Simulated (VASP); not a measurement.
# Cu2IBr (P1) in VASP: single point with PBE

Aim: the single point of Cu2IBr with PBE.

Program: VASP 6.6.1. These are calculated values, not measurements. Logs are shortened: lines on timing, memory, paths and dates and some standing lists are left out, and cuts for length are marked.

## Step 1: The cell of the first run

The typed cell holds 8 atoms: a = 6.780 Å, b = 6.780 Å, c = 13.560 Å, α = 33.76°, β = 33.76°, γ = 33.76°.

## Step 2: Single point, PBE

INCAR reads:

```
SYSTEM = Cu2IBr
PREC     = Accurate       ! precision mode
ENCUT    = 520            ! plane-wave cutoff, eV
EDIFF    = 1E-6           ! SCF threshold, eV
ISMEAR   = 0              ! smearing method
SIGMA    = 0.01           ! smearing width, eV
LREAL    = .False.        ! projectors in reciprocal space
LASPH    = .True.         ! aspherical terms in the spheres
NELM     = 120            ! most SCF steps
ALGO     = Normal         ! electronic algorithm
ISIF     = 2              ! what is computed and relaxed
LWAVE    = .False.        ! write WAVECAR
LCHARG   = .False.        ! write CHGCAR
GGA      = PE             ! functional
NBANDS   = 46             ! bands
GGA_COMPAT= .False.
```

KPOINTS reads:

```
regular mesh
0
Gamma
  3 3 2
  0 0 0
```

POSCAR reads:

```
Cu2IBr
1.0
    1.9685310000      1.1365320000      6.3876250000
   -1.9685310000      1.1365320000      6.3876250000
    0.0000000000     -4.5461280000     12.7752500000
Cu I Br
4 2 2
Direct
    0.7656182429      0.7539811389      0.3659037591
    0.2030720927      0.2770343519      0.1349036670
    0.7834766602      0.7477601792      0.8604477629
    0.2402994949      0.2529444570      0.6351505138
   -0.0056642769     -0.0037044399      0.0053115868
    0.0182563268     -0.0298120043      0.5026826351
    0.5143558424      0.5054522488      0.2342825652
    0.4716367300      0.5225523620      0.7558794467
```

Potentials or basis: VASP PAW PBE potentials, release 64 (Cu, I, Br).

The run is started by

```bash
cat potpaw_PBE.64/Cu/POTCAR potpaw_PBE.64/I/POTCAR potpaw_PBE.64/Br/POTCAR > POTCAR
mpirun -np 1 vasp_std > vasp.out
```

OUTCAR:

```text
SYSTEM = Cu2IBr
   PREC = Accurate
   ENCUT = 520
   EDIFF = 1E-6
   ISMEAR = 0
   LREAL = .False.
   LASPH = .True.
   NELM = 120
   ISIF = 2
   GGA = PE

 ion  position               nearest neighbor table
   1  0.766  0.754  0.366-   5 2.70   7 2.74   7 2.75   6 2.79   6 2.89
   2  0.203  0.277  0.135-   7 2.65   5 2.70   6 2.73   8 2.78   5 2.90
   3  0.783  0.748  0.860-   8 2.62   6 2.71   7 2.74   5 2.79   5 2.89
   4  0.240  0.253  0.635-   6 2.63   5 2.72   8 2.75   6 2.81
   5  0.994  0.996  0.005-   2 2.70   1 2.70   4 2.72   3 2.79   3 2.89   2 2.90
   6  0.018  0.970  0.503-   4 2.63   3 2.71   2 2.73   1 2.79   4 2.81   1 2.89
   7  0.514  0.505  0.234-   2 2.65   3 2.74   1 2.74   1 2.75
   8  0.472  0.523  0.756-   3 2.62   4 2.75   2 2.78

  LATTYP: Found a base centered monoclinic cell.
 ALAT       =    12.9758942856
 B/A-ratio  =     0.3034135385
 C/A-ratio  =     0.5255277093
 COS(beta)  =    -0.1751759031

  Lattice vectors:

 A1 = (   1.9685310000,   1.1365320000,   6.3876250000)
 A2 = (  -1.9685310000,   1.1365320000,   6.3876250000)
 A3 = (   0.0000000000,  -6.8191920000,   0.0000000000)

Analysis of symmetry for initial positions (statically):
=====================================================================
 Subroutine PRICEL returns:
 Original cell was already a primitive cell.

 Routine SETGRP: Setting up the symmetry group for a
 base centered monoclinic supercell.

 Subroutine GETGRP returns: Found  1 space group operations
 (whereof  1 operations were pure point group operations)
 out of a pool of  4 trial point group operations.

The static configuration has the point symmetry C_1 .

Analysis of symmetry for dynamics (positions and initial velocities):
=====================================================================
 Subroutine PRICEL returns:
 Original cell was already a primitive cell.

 Routine SETGRP: Setting up the symmetry group for a
 base centered monoclinic supercell.

 Subroutine GETGRP returns: Found  1 space group operations
 (whereof  1 operations were pure point group operations)
 out of a pool of  4 trial point group operations.

The dynamic configuration has the point symmetry C_1 .

 Subroutine INISYM returns: Found  1 space group operations
 (whereof  1 operations are pure point group operations),
 and found     1 'primitive' translations

----------------------------------------------------------------------------------------

                                     Primitive cell

  volume of cell :     171.4923

  direct lattice vectors                    reciprocal lattice vectors
     1.968531000  1.136532000  6.387625000     0.253996508  0.146644940  0.052184236
    -1.968531000  1.136532000  6.387625000    -0.253996508  0.146644940  0.052184236
     0.000000000 -4.546128000 12.775250000     0.000000000 -0.146644940  0.026092118

  length of vectors
     6.780012716  6.780012716 13.560025529     0.297896222  0.297896222  0.148948102

  position of ions in fractional coordinates (direct lattice)
     0.765618243  0.753981139  0.365903759
     0.203072093  0.277034352  0.134903667
     0.783476660  0.747760179  0.860447763
     0.240299495  0.252944457  0.635150514
     0.994335723  0.996295560  0.005311587
     0.018256327  0.970187996  0.502682635
     0.514355842  0.505452249  0.234282565
     0.471636730  0.522552362  0.755879447

  ion indices of the primitive-cell ions
   primitive index   ion index
                 1           1
                 2           2
                 3           3
                 4           4
                 5           5
                 6           6
                 7           7
                 8           8

----------------------------------------------------------------------------------------

 KPOINTS: regular mesh

Automatic generation of k-mesh.
 Grid dimensions read from file:
 generate k-points for:    3    3    2

 Generating k-lattice:

  Cartesian coordinates                     Fractional coordinates (reciprocal lattice)
     0.084665503  0.048881647  0.017394745     0.333333333 -0.000000000  0.000000000
    -0.084665503  0.048881647  0.017394745    -0.000000000  0.333333333  0.000000000
     0.000000000 -0.073322470  0.013046059     0.000000000  0.000000000  0.500000000

  Length of vectors
     0.099298741  0.099298741  0.074474051

  Shift w.r.t. Gamma in fractional coordinates (k-lattice)
     0.000000000  0.000000000  0.000000000

 Subroutine IBZKPT returns following result:
 ===========================================

 Found     10 irreducible k-points:

 Following reciprocal coordinates:
            Coordinates               Weight
  0.000000  0.000000  0.000000      1.000000
  0.333333  0.000000  0.000000      2.000000
  0.000000 -0.333333 -0.000000      2.000000
  0.333333  0.333333  0.000000      2.000000
 -0.333333  0.333333  0.000000      2.000000
  0.000000  0.000000  0.500000      1.000000
  0.333333  0.000000  0.500000      2.000000
  0.000000 -0.333333  0.500000      2.000000
  0.333333  0.333333  0.500000      2.000000
 -0.333333  0.333333  0.500000      2.000000
   k-points           NKPTS =     10   k-points in BZ     NKDIM =     10   number of bands    NBANDS=     46
   number of dos      NEDOS =    301   number of ions     NIONS =      8
   total plane-waves  NPLWV = 270000
   dimension x,y,z NGX =    50 NGY =   50 NGZ =  108
   dimension x,y,z NGXF=   100 NGYF=  100 NGZF=  216
   ions per type =               4   2   2
   NGX,Y,Z   is equivalent  to a cutoff of  12.26, 12.26, 13.24 a.u.
   NGXF,Y,Z  is equivalent  to a cutoff of  24.52, 24.52, 26.48 a.u.
 SYSTEM =  Cu2IBr
   PREC   = accura    normal or accurate (medium, high low for compatibility)
   ISTART =      0    job   : 0-new  1-cont  2-samecut
   ICHARG =      2    charge: 1-file 2-atom 10-const
   ISPIN  =      1    spin polarized calculation?
   LNONCOLLINEAR =      F non collinear calculations
   LSORBIT =      F    spin-orbit coupling
   LASPH  =      T    aspherical Exc in radial PAW
   ENCUT  =  520.0 eV  38.22 Ry    6.18 a.u.  12.61 12.61 25.21*2*pi/ulx,y,z
   NELM   =    120;   NELMIN=  2; NELMDL= -5     # of ELM steps
   EDIFF  = 0.1E-05   stopping-criterion for ELM
   LREAL  =      F    real-space projection
   EDIFFG = 0.1E-04   stopping-criterion for IOM
   NSW    =      0    number of steps for IOM
   IBRION =     -1    ionic relax: 0-MD 1-quasi-New 2-CG
   NFREE  =      0    steps in history (QN), initial steepest desc. (CG)
   ISIF   =      2    stress and relaxation
   ISYM   =      2    0-nonsym 1-usesym 2-fastsym
   POTIM  = 0.5000    time-step for ionic-motion
   TEBEG  =    0.0;   TEEND  =   0.0 temperature during run
   PSTRESS=    0.0 pullay stress
   NELECT =      72.0000    total number of electrons
   NUPDOWN=      -1.0000    fix difference up-down
   EMIN   =  10.00;   EMAX   =-10.00  energy-range for DOS
   EFERMI =   0.00;   METHOD = LEGACY
   ISMEAR =     0;   SIGMA  =   0.01  broadening in eV -4-tet -1-fermi 0-gaus
   EFERMI_NEDOS =   21; number of points for ismear=-14 and -15
   IALGO  =     38    algorithm
   IMIX   =      4    mixing-type and parameters
     AMIX     =   0.40;   BMIX     =  1.00
     AMIX_MAG =   1.60;   BMIX_MAG =  1.00
  volume/ion in A,a.u.               =      21.44       144.66
  Fermi-wavevector in a.u.,A,eV,Ry     =   1.225850  2.316521 20.445599  1.502709
  Thomas-Fermi vector in A             =   2.360873
   LORBIT       =      0    0 simple, 1 ext, 2 COOP (PROOUT), +10 PAW based schemes
   GGA     = PE    functional components
   LHFCALC =     F    Hartree Fock is set to
   AEXX    =    0.0000 exact exchange contribution
   IVDW    =     0    specifies the selected vdW correction
   LEPSILON=     F    determine dielectric tensor
   LRPA    =     F    only Hartree local field effects (RPA)
 non-spin polarized calculation
 Gauss-broadening in eV      SIGMA  =   0.01
  energy-cutoff  :      520.00
  volume of cell :      171.49
 maximum number of plane-waves:      4641
 NGX is ok and might be reduce to    50
   NGX = 25   NGY = 25   NGZ = 51

 number of electron      72.0000011 magnetization

 Free energy of the ion-electron system (eV)
  ---------------------------------------------------
  ext. energy  EPLUGINS =         0.00000000
  ---------------------------------------------------
  free energy    TOTEN  =       -20.95270051 eV

  energy without entropy =      -20.95270051  energy(sigma->0) =      -20.95270051

 E-fermi :   5.6397     XC(G=0): -10.0988

 val. band max:        5.5827913806   @ k =   0.0000   0.0000   0.0000
 cond. band min:       5.9555074854   @ k =   0.3333   0.3333   0.5000
 fundamental gap:      0.3727161047
 Fermi energy:         5.6397446545

 k-point     1 :       0.0000    0.0000    0.0000
  band No.  band energies     occupation
      1     -10.4438      2.00000
      2     -10.0145      2.00000
      3      -8.5605      2.00000
      4      -7.8983      2.00000
      5      -1.0687      2.00000
      6      -0.6195      2.00000
[... 38 lines left out ...]
     45      11.7958      0.00000
     46      12.3293      0.00000

 k-point     2 :       0.3333    0.0000    0.0000
  band No.  band energies     occupation
      1     -10.1301      2.00000
      2     -10.0139      2.00000
      3      -8.1451      2.00000
      4      -7.8781      2.00000
      5      -0.7353      2.00000
      6      -0.0931      2.00000
[... 38 lines left out ...]
     45      11.4505      0.00000
     46      12.0696      0.00000

 k-point     3 :       0.0000   -0.3333   -0.0000
  band No.  band energies     occupation
      1     -10.1348      2.00000
      2     -10.0092      2.00000
      3      -8.1374      2.00000
      4      -7.8862      2.00000
      5      -0.6862      2.00000
      6      -0.0931      2.00000
[... 332 lines left out ...]
     45      11.4205      0.00000
     46      11.7806      0.00000

 k-point    10 :      -0.3333    0.3333    0.5000
  band No.  band energies     occupation
      1     -10.0877      2.00000
      2     -10.0378      2.00000
      3      -8.1164      2.00000
      4      -7.9496      2.00000
      5      -0.6668      2.00000
      6      -0.6105      2.00000
[... 38 lines left out ...]
     45      11.4643      0.00000
     46      11.7459      0.00000

------------------------ aborting loop because EDIFF is reached ----------------------------------------

  FORCE on cell =-STRESS in cart. coord.  units (eV):
  Direction    XX          YY          ZZ          XY          YZ          ZX
  --------------------------------------------------------------------------------------
  -------------------------------------------------------------------------------------
  Total        2.3228336      1.6135857      1.3297442     -0.2156770     -0.1720146     -0.2677227
  in kB       21.7012173     15.0750245     12.4232177     -2.0149757     -1.6070575     -2.5012163
  external PRESSURE =      16.3998198 kB  Pullay stress =       0.0000000 kB

 VOLUME and BASIS-vectors are now :
 -----------------------------------------------------------------------------
  energy-cutoff  :      520.00
  volume of cell :      171.49
      direct lattice vectors                 reciprocal lattice vectors
     1.968531000  1.136532000  6.387625000     0.253996508  0.146644940  0.052184236
    -1.968531000  1.136532000  6.387625000    -0.253996508  0.146644940  0.052184236
     0.000000000 -4.546128000 12.775250000     0.000000000 -0.146644940  0.026092118

 POSITION                                       TOTAL-FORCE (eV/Angst)
 -----------------------------------------------------------------------------------
      0.02291      0.06363     14.38114        -0.038572     -0.028470      0.142638
     -0.14560     -0.06763      4.79017         0.073875      0.047515     -0.094074
      0.07031     -2.17141     20.77340        -0.052501     -0.129767      0.101025
     -0.02489     -2.32689     11.26486         0.144761     -0.073393     -0.216309
     -0.00386      2.23827     12.78326         0.043458     -0.007263     -0.002520
     -1.87391     -1.16186     12.73571        -0.019884      0.100027      0.093860
      0.01753      0.09397      9.50717        -0.069126     -0.132111      0.037414
     -0.10023     -2.30640     16.00706        -0.082011      0.223462     -0.062036
 -----------------------------------------------------------------------------------
    total drift:                               -0.000398      0.000276     -0.000463

  FREE ENERGIE OF THE ION-ELECTRON SYSTEM (eV)
  ---------------------------------------------------
  free  energy   TOTEN  =       -20.9527005089 eV

  energy  without entropy=      -20.9527005089  energy(sigma->0) =      -20.95270051
```

Run time: 2.5 min. Hardware: 1 thread of Intel Xeon 6975P-C (Granite Rapids), shared host; peak memory 0.61 GiB.

Results:

* Free energy: -20.9527 eV
* Pressure: 1.6 GPa
* Largest force: 0.270 eV/Å
* Band gap on the k mesh: 0.37 eV (least direct gap 0.43 eV)

Forces in eV/Å, atoms in the order of the input:
```
Cu  -0.039 -0.028  0.143
Cu   0.074  0.048 -0.094
Cu  -0.053 -0.130  0.101
Cu   0.145 -0.073 -0.216
I    0.043 -0.007 -0.003
I   -0.020  0.100  0.094
Br  -0.069 -0.132  0.037
Br  -0.082  0.223 -0.062
```

Stress tensor (GPa, compression positive):
```
 2.17 -0.20 -0.25
-0.20  1.51 -0.16
-0.25 -0.16  1.24
```

Caveat: the k points lie up to 0.59 Å⁻¹ apart; semilocal functionals underestimate gaps, and a narrow one can read as zero; spin-orbit coupling is left out, which moves the levels of the heavy elements. A k mesh can miss the band edges.
